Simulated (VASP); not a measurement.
# MnI2 in VASP: further runs, part 2 of 2

VASP 6.6.1. The steps go on from the part before.

## (4) Work function, PBE, collinear spin, ferromagnetic start

Input file INCAR:

```
PREC = Accurate
ENCUT = 520
EDIFF = 1E-6
ISMEAR = -1
SIGMA = 0.05
LREAL = False
LASPH = True
NELM = 100
ALGO = Normal
ISIF = 2
LWAVE = False
LCHARG = False
ISPIN = 2
MAGMOM = 0 0 0 0 4 4
LORBIT = 11
LMAXMIX = 4
LDIPOL = True
IDIPOL = 3
DIPOL = 0.5 0.5 0.500
GGA = PE
EFIELD = 0
LVHAR = True
LVACPOTAV = True
```

Input file KPOINTS:

```
Automatic mesh
0
Gamma
  7 7 1
```

Input file POSCAR:

```
MnI2
1.0
    4.1600018707      0.0000000000      0.0000000000
   -2.0800009353      3.6026672998      0.0000000000
    0.0000000000      0.0000000000     25.2300000000
I Mn
4 2
Direct
    0.6666666667      0.3333333334      0.2972651605
    0.3333333333      0.6666666666      0.4324217202
    0.6666666667      0.3333333334      0.5675782798
    0.3333333333      0.6666666666      0.7027348395
    0.0000000000      0.0000000000      0.3648434403
    0.0000000000      0.0000000000      0.6351565597
```

Potentials or basis: VASP PAW PBE potentials, release 64 (I, Mn_pv).

Command:

```bash
cat potpaw_PBE.64/I/POTCAR potpaw_PBE.64/Mn_pv/POTCAR > POTCAR
mpirun -np 1 vasp_std > vasp.out
```

OUTCAR:

```text
PREC = Accurate
   ENCUT = 520
   EDIFF = 1E-6
   ISMEAR = -1
   LREAL = False
   LASPH = True
   NELM = 100
   ISIF = 2
   ISPIN = 2
   LORBIT = 11
   GGA = PE

 ion  position               nearest neighbor table
   1  0.667  0.333  0.297-   5 2.95   5 2.95   5 2.95
   2  0.333  0.667  0.432-   5 2.95   5 2.95   5 2.95
   3  0.667  0.333  0.568-   6 2.95   6 2.95   6 2.95
   4  0.333  0.667  0.703-   6 2.95   6 2.95   6 2.95
   5  0.000  0.000  0.365-   1 2.95   1 2.95   1 2.95   2 2.95   2 2.95   2 2.95
   6  0.000  0.000  0.635-   4 2.95   4 2.95   4 2.95   3 2.95   3 2.95   3 2.95

  LATTYP: Found a hexagonal cell.
 ALAT       =     4.1600018707
 C/A-ratio  =     6.0649011188

  Lattice vectors:

 A1 = (   4.1600018707,   0.0000000000,   0.0000000000)
 A2 = (  -2.0800009353,   3.6026672998,   0.0000000000)
 A3 = (   0.0000000000,   0.0000000000,  25.2300000000)

Analysis of symmetry for initial positions (statically):
=====================================================================
 Subroutine PRICEL returns:
 Original cell was already a primitive cell.

 Routine SETGRP: Setting up the symmetry group for a
 hexagonal supercell.

 Subroutine GETGRP returns: Found 12 space group operations
 (whereof 12 operations were pure point group operations)
 out of a pool of 24 trial point group operations.

The static configuration has the point symmetry D_3d.

Analysis of symmetry for dynamics (positions and initial velocities):
=====================================================================
 Subroutine PRICEL returns:
 Original cell was already a primitive cell.

 Routine SETGRP: Setting up the symmetry group for a
 hexagonal supercell.

 Subroutine GETGRP returns: Found 12 space group operations
 (whereof 12 operations were pure point group operations)
 out of a pool of 24 trial point group operations.

The dynamic configuration has the point symmetry D_3d.

Analysis of structural, dynamic, and magnetic symmetry:
=====================================================================
 Subroutine PRICEL returns:
 Original cell was already a primitive cell.

 Routine SETGRP: Setting up the symmetry group for a
 hexagonal supercell.

 Subroutine GETGRP returns: Found 12 space group operations
 (whereof 12 operations were pure point group operations)
 out of a pool of 24 trial point group operations.

The overall configuration has the point symmetry D_3d.

 Subroutine INISYM returns: Found 12 space group operations
 (whereof 12 operations are pure point group operations),
 and found     1 'primitive' translations

----------------------------------------------------------------------------------------

                                     Primitive cell

  volume of cell :     378.1246

  direct lattice vectors                    reciprocal lattice vectors
     4.160001871  0.000000000  0.000000000     0.240384507  0.138786060  0.000000000
    -2.080000935  3.602667300  0.000000000     0.000000000  0.277572120  0.000000000
     0.000000000  0.000000000 25.230000000     0.000000000  0.000000000  0.039635355

  length of vectors
     4.160001871  4.160001871 25.230000000     0.277572120  0.277572120  0.039635355

[... 79 lines left out ...]
   POTIM  = 0.5000    time-step for ionic-motion
   TEBEG  =    0.0;   TEEND  =   0.0 temperature during run
   PSTRESS=    0.0 pullay stress
   NELECT =      54.0000    total number of electrons
   NUPDOWN=      -1.0000    fix difference up-down
   EMIN   =  10.00;   EMAX   =-10.00  energy-range for DOS
   EFERMI =   0.00;   METHOD = LEGACY
   ISMEAR =    -1;   SIGMA  =   0.05  broadening in eV -4-tet -1-fermi 0-gaus
   EFERMI_NEDOS =   21; number of points for ismear=-14 and -15
   IALGO  =     38    algorithm
   IMIX   =      4    mixing-type and parameters
     AMIX     =   0.40;   BMIX     =  1.00
     AMIX_MAG =   1.60;   BMIX_MAG =  1.00
  volume/ion in A,a.u.               =      63.02       425.29
  Fermi-wavevector in a.u.,A,eV,Ry     =   0.855712  1.617062  9.962778  0.732244
  Thomas-Fermi vector in A             =   1.972503
   LORBIT       =     11    0 simple, 1 ext, 2 COOP (PROOUT), +10 PAW based schemes
   GGA     = PE    functional components
   LHFCALC =     F    Hartree Fock is set to
   AEXX    =    0.0000 exact exchange contribution
   IVDW    =     0    specifies the selected vdW correction
   LEPSILON=     F    determine dielectric tensor
   LRPA    =     F    only Hartree local field effects (RPA)
 spin polarized calculation
  energy-cutoff  :      520.00
  volume of cell :      378.12
 maximum number of plane-waves:     10227
 NGX is ok and might be reduce to    32
   NGX = 15   NGY = 15   NGZ = 93

 dipolmoment           0.000000      0.000000     -0.000000 electrons x Angstroem

 number of electron      54.0000001 magnetization       9.9999890

 dipolmoment           0.000000      0.000000      0.000000 electrons x Angstroem

 Free energy of the ion-electron system (eV)
  ---------------------------------------------------
  ext. energy  EPLUGINS =         0.00000000
  ---------------------------------------------------
  free energy    TOTEN  =       -26.69304100 eV

  energy without entropy =      -26.69303951  energy(sigma->0) =      -26.69304025

 E-fermi :  -0.0706     XC(G=0):  -5.0068

 val. band max:       -0.6422785856   @ k =   0.0000   0.0000   0.0000
 cond. band min:       0.5519452703   @ k =   0.4286  -0.0000   0.0000
 fundamental gap:      1.1942238559
 Fermi energy:        -0.0706009966

 spin component 1

 k-point     1 :       0.0000    0.0000    0.0000
  band No.  band energies     occupation
      1     -50.8546      1.00000
      2     -50.8546      1.00000
      3     -50.8546      1.00000
      4     -50.8546      1.00000
      5     -50.8434      1.00000
      6     -50.8434      1.00000
[... 301 lines left out ...]
     35       4.5169      0.00000
     36       4.8008      0.00000
 Fermi energy:        -0.0706009966

 spin component 2

 k-point     1 :       0.0000    0.0000    0.0000
  band No.  band energies     occupation
      1     -46.1654      1.00000
      2     -46.1654      1.00000
      3     -46.1654      1.00000
      4     -46.1654      1.00000
      5     -46.1530      1.00000
      6     -46.1530      1.00000
[... 301 lines left out ...]
     35       4.9797      0.00000
     36       5.2486      0.00000

------------------------ aborting loop because EDIFF is reached ----------------------------------------

  FORCE on cell =-STRESS in cart. coord.  units (eV):
  Direction    XX          YY          ZZ          XY          YZ          ZX
  --------------------------------------------------------------------------------------
  -------------------------------------------------------------------------------------
  Total       -0.7007982     -0.7007982     -1.2018679     -0.0000000      0.0000000      0.0000000
  in kB       -2.9693994     -2.9693994     -5.0925159     -0.0000000      0.0000000      0.0000000
  external PRESSURE =      -3.6771049 kB  Pullay stress =       0.0000000 kB

 VOLUME and BASIS-vectors are now :
 -----------------------------------------------------------------------------
  energy-cutoff  :      520.00
  volume of cell :      378.12
      direct lattice vectors                 reciprocal lattice vectors
     4.160001871  0.000000000  0.000000000     0.240384507  0.138786060  0.000000000
    -2.080000935  3.602667300  0.000000000     0.000000000  0.277572120  0.000000000
     0.000000000  0.000000000 25.230000000     0.000000000  0.000000000  0.039635355

 POSITION                                       TOTAL-FORCE (eV/Angst)
 -----------------------------------------------------------------------------------
      2.08000      1.20089      7.50000        -0.000000      0.000000      0.254178
      0.00000      2.40178     10.91000        -0.000000      0.000000     -0.381312
      2.08000      1.20089     14.32000         0.000000     -0.000000      0.381312
      0.00000      2.40178     17.73000        -0.000000     -0.000000     -0.254178
      0.00000      0.00000      9.20500        -0.000000     -0.000000     -0.014932
      0.00000      0.00000     16.02500         0.000000      0.000000      0.014932
 -----------------------------------------------------------------------------------
    total drift:                                0.000000      0.000000      0.000000

  FREE ENERGIE OF THE ION-ELECTRON SYSTEM (eV)
  ---------------------------------------------------
  free  energy   TOTEN  =       -26.6930409965 eV

  energy  without entropy=      -26.6930395101  energy(sigma->0) =      -26.69304025

 vacuum level on the upper side and lower side of the slab         4.891         4.891

 total charge

# of ion       s       p       d       tot
------------------------------------------
    1        1.509   2.779   0.016   4.304
    2        1.510   2.777   0.017   4.305
    3        1.510   2.777   0.017   4.305
    4        1.509   2.779   0.016   4.304
    5        0.202   6.130   4.904  11.236
    6        0.202   6.130   4.904  11.236
--------------------------------------------------
tot          6.444  23.372   9.874  39.690

 magnetization (x)

# of ion       s       p       d       tot
------------------------------------------
    1        0.008   0.082   0.004   0.095
    2        0.009   0.083   0.004   0.096
    3        0.009   0.083   0.004   0.096
    4        0.008   0.082   0.004   0.095
    5        0.039   0.026   4.327   4.391
    6        0.039   0.026   4.327   4.391
--------------------------------------------------
tot          0.112   0.381   8.671   9.164
```

Wall time 8 min (1 thread of Intel Xeon 6975P-C (Granite Rapids), shared host); peak memory 0.69 GiB.

What came out:

```yaml
Free_energy: -26.6930 eV
Largest_force: 0.381 eV/Å
Band_gap_on_the_k_mesh: 1.19 eV, indirect (least direct gap 1.37 eV)
Net_moment: 10.00 μB per cell
Site_moments: I +0.10; Mn +4.39 μB
Valence_electrons_inside_the_program's_atomic_spheres: I 4.30; Mn 11.24
Ionisation_potential_of_the_upper_face: 5.53 eV
```

Forces in eV/Å, atoms in the order of the input:
```
I    0.000  0.000  0.254
I    0.000  0.000 -0.381
I    0.000  0.000  0.381
I    0.000  0.000 -0.254
Mn   0.000  0.000 -0.015
Mn   0.000  0.000  0.015
```

Caveat: spin-orbit coupling is left out, which moves the levels of the heavy elements; the cell's inner coordinates are idealised or old, which leaves forces on the atoms.
